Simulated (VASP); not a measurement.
A run of VASP 6.6.1:

File INCAR:

```
SYSTEM = RbFeF4
PREC = Accurate ; ENCUT = 520
EDIFF = 1E-7 ; ISMEAR = 0
SIGMA = 0.1 ; LREAL = .FALSE.
LASPH = .TRUE. ; NELM = 150
ALGO = Fast ; ISIF = 2
LWAVE = .FALSE. ; LCHARG = .FALSE.
ISPIN = 2 ; MAGMOM = 0 3 0 0 0 0
LORBIT = 11 ; LMAXMIX = 4
GGA = PE
```

The input KPOINTS:

```
Automatic mesh
0
G
  7 7 4
  0 0 0
```

The input POSCAR:

```
RbFeF4
1.0
    3.8940647850      0.0000000000      0.0000000000
    0.0000000000      3.8940647850      0.0000000000
    0.0000000000      0.0000000000      6.3780843400
Rb Fe F
1 1 4
Cartesian
    0.0000000000      0.0000000000      0.0000000000
    1.9470323925      1.9470323925      3.1890421700
    0.0000000000      1.9470323925      3.1890421700
    1.9470323925      0.0000000000      3.1890421700
    1.9470323925      1.9470323925      1.3014601004
    1.9470323925      1.9470323925      5.0766242396
```

Potentials or basis: VASP PAW PBE potentials, release 64 (Rb_sv, Fe_pv, F).

Run with:

```sh
$ cat potpaw_PBE.64/Rb_sv/POTCAR potpaw_PBE.64/Fe_pv/POTCAR potpaw_PBE.64/F/POTCAR > POTCAR
$ mpirun -np 1 vasp_std > vasp.out
```

Hardware: 1 thread of Intel(R) Xeon(R) 6975P-C (Granite Rapids), with other jobs on the host.

How long does it take, and how much memory?

Run time: 3.9 min on 1 thread of Intel(R) Xeon(R) 6975P-C (Granite Rapids), with other jobs on the host, peak memory 0.32 GiB. Counts: scf iterations 48, k points 30.
